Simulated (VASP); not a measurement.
# MgV2O6 (C2/m) in VASP: single point with r2SCAN

Aim: the single point of MgV2O6 with r2SCAN.

All numbers are computed with VASP 6.6.1; they aren't measurements. Logs are shortened: lines on timing, memory, paths and dates and some standing lists are left out, and cuts for length are marked.

## 1. The cell of the first run

It takes space group C2/m (No. 12, monoclinic). Conventional cell: a = 9.371 Å, b = 3.537 Å, c = 6.798 Å, α = 90.00°, β = 111.77°, γ = 90.00°. Within 2.2 Å of V (site symmetry m) lie 5 O at 1.68 to 2.13 Å. O (site symmetry m) has 1 V at 1.68 Å and 1 Mg at 2.04 Å within 2.2 Å. O (site symmetry m) has 3 V at 1.87 to 2.13 Å and 2 O at 2.40 Å within 2.5 Å. Within 2.3 Å of O (site symmetry m) lie 1 V at 1.69 Å and 2 Mg at 2.22 Å. Mg (site symmetry 2/m) has 6 O at 2.04 to 2.22 Å within 2.7 Å.

## 2. Single point, r2SCAN

The input, POSCAR:

```
MgV2O6
1.0
    4.6855608100      1.7683838700      0.0000000000
    4.6855608100     -1.7683838700      0.0000000000
    2.5211841800      0.0000000000     -6.3130092400
V O Mg
2 6 1
Direct
    0.8051400000      0.8051400000      0.6564000000
    0.1948600000      0.1948600000      0.3436000000
    0.9607000000      0.9607000000      0.7236000000
    0.0393000000      0.0393000000      0.2764000000
    0.6930000000      0.6930000000      0.4348000000
    0.3070000000      0.3070000000      0.5652000000
    0.6517000000      0.6517000000      0.8867000000
    0.3483000000      0.3483000000      0.1133000000
    0.0000000000      0.0000000000      0.0000000000
```

The input, INCAR.step1:

```
  ALGO = Normal
  EDIFF = 1E-4
  ENCUT = 520
  GGA = PE
  ISMEAR = 0
  LASPH = True
  LCHARG = False
  LREAL = False
  LWAVE = True
  NBANDS = 42
  NELM = 100
  PREC = Accurate
  SIGMA = 0.0588
```

The input, INCAR.step2:

```
  ALGO = Normal
  EDIFF = 1E-6
  ENCUT = 520
  ISIF = 2
  ISMEAR = 0
  ISTART = 1
  LASPH = True
  LCHARG = True
  LELF = True
  LMIXTAU = True
  LREAL = False
  LVHAR = True
  LWAVE = False
  METAGGA = R2SCAN
  NBANDS = 42
  NELM = 100
  PREC = Accurate
  SIGMA = 0.0588
```

The input, KPOINTS:

```
k-points
0
Gamma
  6 6 4
```

Potentials or basis: VASP PAW PBE potentials, release 64 (V_sv, O, Mg).

Run with:

```bash
cat potpaw_PBE.64/V_sv/POTCAR potpaw_PBE.64/O/POTCAR potpaw_PBE.64/Mg/POTCAR > POTCAR
cp INCAR.step1 INCAR
mpirun -np 1 vasp_std > vasp.out
cp INCAR.step2 INCAR
mpirun -np 1 vasp_std > vasp.out
```

OUTCAR:

```text
EDIFF = 1E-6
   ENCUT = 520
   ISIF = 2
   ISMEAR = 0
   ISTART = 1
   LASPH = True
   LREAL = False
   METAGGA = R2SCAN
   NELM = 100
   PREC = Accurate

 ion  position               nearest neighbor table
   1  0.805  0.805  0.656-   3 1.68   7 1.69   6 1.87   6 1.87   5 2.13
   2  0.195  0.195  0.344-   4 1.68   8 1.69   5 1.87   5 1.87   6 2.13
   3  0.961  0.961  0.724-   1 1.68   9 2.04
   4  0.039  0.039  0.276-   2 1.68   9 2.04
   5  0.693  0.693  0.435-   2 1.87   2 1.87   1 2.13
   6  0.307  0.307  0.565-   1 1.87   1 1.87   2 2.13
   7  0.652  0.652  0.887-   1 1.69   9 2.22   9 2.22
   8  0.348  0.348  0.113-   2 1.69   9 2.22   9 2.22
   9  0.000  0.000  0.000-   3 2.04   4 2.04   7 2.22   7 2.22   8 2.22   8 2.22

  LATTYP: Found a base centered monoclinic cell.
 ALAT       =     9.3711216200
 B/A-ratio  =     0.3774113584
 C/A-ratio  =     0.7254016677
 COS(beta)  =    -0.3708808840

  Lattice vectors:

 A1 = (  -4.6855608100,  -1.7683838700,   0.0000000000)
 A2 = (  -4.6855608100,   1.7683838700,   0.0000000000)
 A3 = (   2.5211841800,   0.0000000000,  -6.3130092400)

Analysis of symmetry for initial positions (statically):
=====================================================================
 Subroutine PRICEL returns:
 Original cell was already a primitive cell.

 Routine SETGRP: Setting up the symmetry group for a
 base centered monoclinic supercell.

 Subroutine GETGRP returns: Found  4 space group operations
 (whereof  4 operations were pure point group operations)
 out of a pool of  4 trial point group operations.

The static configuration has the point symmetry C_2h.

Analysis of symmetry for dynamics (positions and initial velocities):
=====================================================================
 Subroutine PRICEL returns:
 Original cell was already a primitive cell.

 Routine SETGRP: Setting up the symmetry group for a
 base centered monoclinic supercell.

 Subroutine GETGRP returns: Found  4 space group operations
 (whereof  4 operations were pure point group operations)
 out of a pool of  4 trial point group operations.

The dynamic configuration has the point symmetry C_2h.

 Subroutine INISYM returns: Found  4 space group operations
 (whereof  4 operations are pure point group operations),
 and found     1 'primitive' translations

----------------------------------------------------------------------------------------

                                     Primitive cell

  volume of cell :     104.6175

  direct lattice vectors                    reciprocal lattice vectors
     4.685560810  1.768383870  0.000000000     0.106710812  0.282744040  0.042616382
     4.685560810 -1.768383870  0.000000000     0.106710812 -0.282744040  0.042616382
     2.521184180  0.000000000 -6.313009240     0.000000000  0.000000000 -0.158403063

  length of vectors
     5.008159504  5.008159504  6.797827251     0.305200828  0.305200828  0.158403063

  position of ions in fractional coordinates (direct lattice)
     0.805140000  0.805140000  0.656400000
     0.194860000  0.194860000  0.343600000
     0.960700000  0.960700000  0.723600000
     0.039300000  0.039300000  0.276400000
     0.693000000  0.693000000  0.434800000
     0.307000000  0.307000000  0.565200000
     0.651700000  0.651700000  0.886700000
     0.348300000  0.348300000  0.113300000
     0.000000000  0.000000000  0.000000000

  ion indices of the primitive-cell ions
   primitive index   ion index
                 1           1
                 2           2
                 3           3
                 4           4
                 5           5
                 6           6
                 7           7
                 8           8
                 9           9

----------------------------------------------------------------------------------------

 KPOINTS: k-points

Automatic generation of k-mesh.
 Grid dimensions read from file:
 generate k-points for:    6    6    4

 Generating k-lattice:

  Cartesian coordinates                     Fractional coordinates (reciprocal lattice)
     0.017785135  0.047124007  0.007102730     0.166666667  0.000000000  0.000000000
     0.017785135 -0.047124007  0.007102730     0.000000000  0.166666667  0.000000000
     0.000000000  0.000000000 -0.039600766     0.000000000  0.000000000  0.250000000

  Length of vectors
     0.050866805  0.050866805  0.039600766

  Shift w.r.t. Gamma in fractional coordinates (k-lattice)
     0.000000000  0.000000000  0.000000000

 Subroutine IBZKPT returns following result:
 ===========================================

 Found     47 irreducible k-points:

 Following reciprocal coordinates:
            Coordinates               Weight
  0.000000  0.000000  0.000000      1.000000
  0.166667  0.000000  0.000000      4.000000
  0.333333 -0.000000 -0.000000      4.000000
  0.500000 -0.000000  0.000000      2.000000
  0.166667  0.166667  0.000000      2.000000
  0.333333  0.166667  0.000000      4.000000
[... 16 lines left out ...]
 -0.333333  0.166667  0.250000      4.000000
 -0.166667  0.166667  0.250000      4.000000
 [... further k-points ...]
   k-points           NKPTS =     47   k-points in BZ     NKDIM =     47   number of bands    NBANDS=     42
   number of dos      NEDOS =    301   number of ions     NIONS =      9
   total plane-waves  NPLWV =  86400
   dimension x,y,z NGX =    40 NGY =   40 NGZ =   54
   dimension x,y,z NGXF=    80 NGYF=   80 NGZF=  108
   ions per type =               2   6   1
   NGX,Y,Z   is equivalent  to a cutoff of  13.28, 13.28, 13.21 a.u.
   NGXF,Y,Z  is equivalent  to a cutoff of  26.56, 26.56, 26.41 a.u.
 SYSTEM =  unknown system
   PREC   = accura    normal or accurate (medium, high low for compatibility)
   ISTART =      1    job   : 0-new  1-cont  2-samecut
   ICHARG =      0    charge: 1-file 2-atom 10-const
   ISPIN  =      1    spin polarized calculation?
   LNONCOLLINEAR =      F non collinear calculations
   LSORBIT =      F    spin-orbit coupling
   LASPH  =      T    aspherical Exc in radial PAW
   ENCUT  =  520.0 eV  38.22 Ry    6.18 a.u.   9.31  9.31 12.64*2*pi/ulx,y,z
   NELM   =    100;   NELMIN=  2; NELMDL=  0     # of ELM steps
   EDIFF  = 0.1E-05   stopping-criterion for ELM
   LREAL  =      F    real-space projection
   EDIFFG = 0.1E-04   stopping-criterion for IOM
   NSW    =      0    number of steps for IOM
   IBRION =     -1    ionic relax: 0-MD 1-quasi-New 2-CG
   NFREE  =      0    steps in history (QN), initial steepest desc. (CG)
   ISIF   =      2    stress and relaxation
   ISYM   =      2    0-nonsym 1-usesym 2-fastsym
   POTIM  = 0.5000    time-step for ionic-motion
   TEBEG  =    0.0;   TEEND  =   0.0 temperature during run
   PSTRESS=    0.0 pullay stress
   NELECT =      64.0000    total number of electrons
   NUPDOWN=      -1.0000    fix difference up-down
   EMIN   =  10.00;   EMAX   =-10.00  energy-range for DOS
   EFERMI =   0.00;   METHOD = LEGACY
   ISMEAR =     0;   SIGMA  =   0.06  broadening in eV -4-tet -1-fermi 0-gaus
   EFERMI_NEDOS =   21; number of points for ismear=-14 and -15
   IALGO  =     38    algorithm
   IMIX   =      4    mixing-type and parameters
     AMIX     =   0.40;   BMIX     =  1.00
     AMIX_MAG =   1.60;   BMIX_MAG =  1.00
  volume/ion in A,a.u.               =      11.62        78.44
  Fermi-wavevector in a.u.,A,eV,Ry     =   1.389739  2.626226 26.277953  1.931375
  Thomas-Fermi vector in A             =   2.513741
   LORBIT       =      0    0 simple, 1 ext, 2 COOP (PROOUT), +10 PAW based schemes
   METAGGA = R2SCAN    functional components
   LHFCALC =     F    Hartree Fock is set to
   AEXX    =    0.0000 exact exchange contribution
   IVDW    =     0    specifies the selected vdW correction
   LEPSILON=     F    determine dielectric tensor
   LRPA    =     F    only Hartree local field effects (RPA)
 non-spin polarized calculation
 Gauss-broadening in eV      SIGMA  =   0.06
  energy-cutoff  :      520.00
  volume of cell :      104.62
 maximum number of plane-waves:      2838
 NGX is ok and might be reduce to    40
   NGX = 19   NGY = 19   NGZ = 25

 number of electron      64.0000012 magnetization

 Free energy of the ion-electron system (eV)
  ---------------------------------------------------
  ext. energy  EPLUGINS =         0.00000000
  ---------------------------------------------------
  free energy    TOTEN  =       -92.18313220 eV

  energy without entropy =      -92.18313220  energy(sigma->0) =      -92.18313220

 E-fermi :   1.9076     XC(G=0): -10.9810

 val. band max:        1.4787396737   @ k =   0.5000  -0.0000   0.5000
 cond. band min:       4.2808384984   @ k =  -0.1667   0.5000   0.2500
 fundamental gap:      2.8020988247
 Fermi energy:         1.9076274949

 k-point     1 :       0.0000    0.0000    0.0000
  band No.  band energies     occupation
      1     -65.1992      2.00000
      2     -65.1910      2.00000
      3     -38.0295      2.00000
      4     -38.0175      2.00000
      5     -37.9641      2.00000
      6     -37.8943      2.00000
[... 34 lines left out ...]
     41       7.4173      0.00000
     42       7.8287      0.00000

 k-point     2 :       0.1667    0.0000    0.0000
  band No.  band energies     occupation
      1     -65.1980      2.00000
      2     -65.1909      2.00000
      3     -38.0290      2.00000
      4     -38.0164      2.00000
      5     -37.9622      2.00000
      6     -37.9031      2.00000
[... 34 lines left out ...]
     41       7.3772      0.00000
     42       8.0686      0.00000

 k-point     3 :       0.3333   -0.0000   -0.0000
  band No.  band energies     occupation
      1     -65.1953      2.00000
      2     -65.1911      2.00000
      3     -38.0280      2.00000
      4     -38.0140      2.00000
      5     -37.9595      2.00000
      6     -37.9315      2.00000
[... 897 lines left out ...]
      4     -38.0129      2.00000
      5     -37.9548      2.00000
      6     -37.9539      2.00000
[... 34 lines left out ...]
     41       7.5386      0.00000
     42       7.6129      0.00000

 k-point    24 :      -0.1667    0.1667    0.2500
  band No.  band energies     occupation
      1     -65.1955      2.00000
      2     -65.1909      2.00000
      3     -38.0275      2.00000
      4     -38.0141      2.00000
      5     -37.9599      2.00000
      6     -37.9315      2.00000
[... 34 lines left out ...]
     41       7.1807      0.00000
     42       8.0221      0.00000

 [... further k-points ...]

------------------------ aborting loop because EDIFF is reached ----------------------------------------

  FORCE on cell =-STRESS in cart. coord.  units (eV):
  Direction    XX          YY          ZZ          XY          YZ          ZX
  --------------------------------------------------------------------------------------
  -------------------------------------------------------------------------------------
  Total       -4.0322784     -5.4970436     -3.7070521      0.0000000      0.0000000      0.3371179
  in kB      -61.7527844    -84.1850970    -56.7720693      0.0000000      0.0000000      5.1628308
  external PRESSURE =     -67.5699835 kB  Pullay stress =       0.0000000 kB

 VOLUME and BASIS-vectors are now :
 -----------------------------------------------------------------------------
  energy-cutoff  :      520.00
  volume of cell :      104.62
      direct lattice vectors                 reciprocal lattice vectors
     4.685560810  1.768383870  0.000000000     0.106710812  0.282744040  0.042616382
     4.685560810 -1.768383870  0.000000000     0.106710812 -0.282744040  0.042616382
     2.521184180  0.000000000 -6.313009240     0.000000000  0.000000000 -0.158403063

 POSITION                                       TOTAL-FORCE (eV/Angst)
 -----------------------------------------------------------------------------------
      9.19997      0.00000     -4.14386         0.107708      0.000000     -0.263057
      2.69234      0.00000     -2.16915        -0.107708      0.000000      0.263057
     10.82717      0.00000     -4.56809        -0.447230      0.000000      0.078017
      1.06514      0.00000     -1.74492         0.447230      0.000000     -0.078017
      7.59040      0.00000     -2.74490         0.130504      0.000000      0.147341
      4.30191      0.00000     -3.56811        -0.130504      0.000000     -0.147341
      8.34269      0.00000     -5.59775         0.131249      0.000000      0.451906
      3.54961      0.00000     -0.71526        -0.131249      0.000000     -0.451906
      0.00000      0.00000      0.00000        -0.000000     -0.000000      0.000000
 -----------------------------------------------------------------------------------
    total drift:                                0.000000     -0.000000     -0.000000

  FREE ENERGIE OF THE ION-ELECTRON SYSTEM (eV)
  ---------------------------------------------------
  free  energy   TOTEN  =       -92.1831322000 eV

  energy  without entropy=      -92.1831322000  energy(sigma->0) =      -92.18313220
```

Wall time 21 min (1 thread of Intel Xeon Platinum 8375C at 2.90GHz (Ice Lake), shared host); peak memory 0.42 GiB.

What came out:

```
Free energy            : -92.1831 eV
Pressure               : -6.8 GPa
Largest force          : 0.471 eV/Å
Band gap on the k mesh : 2.80 eV (least direct gap 2.84 eV)
```

Forces in eV/Å, atoms in the order of the input:
```
V    0.108  0.000 -0.263
V   -0.108  0.000  0.263
O   -0.447  0.000  0.078
O    0.447  0.000 -0.078
O    0.131  0.000  0.147
O   -0.131  0.000 -0.147
O    0.131  0.000  0.452
O   -0.131  0.000 -0.452
Mg   0.000  0.000  0.000
```

Caveat: the cell stands under tension; the PAW data sets were made with another functional, which shifts forces and pressure a little. r2SCAN opens gaps a little over a GGA but as a rule still falls short of measured ones.
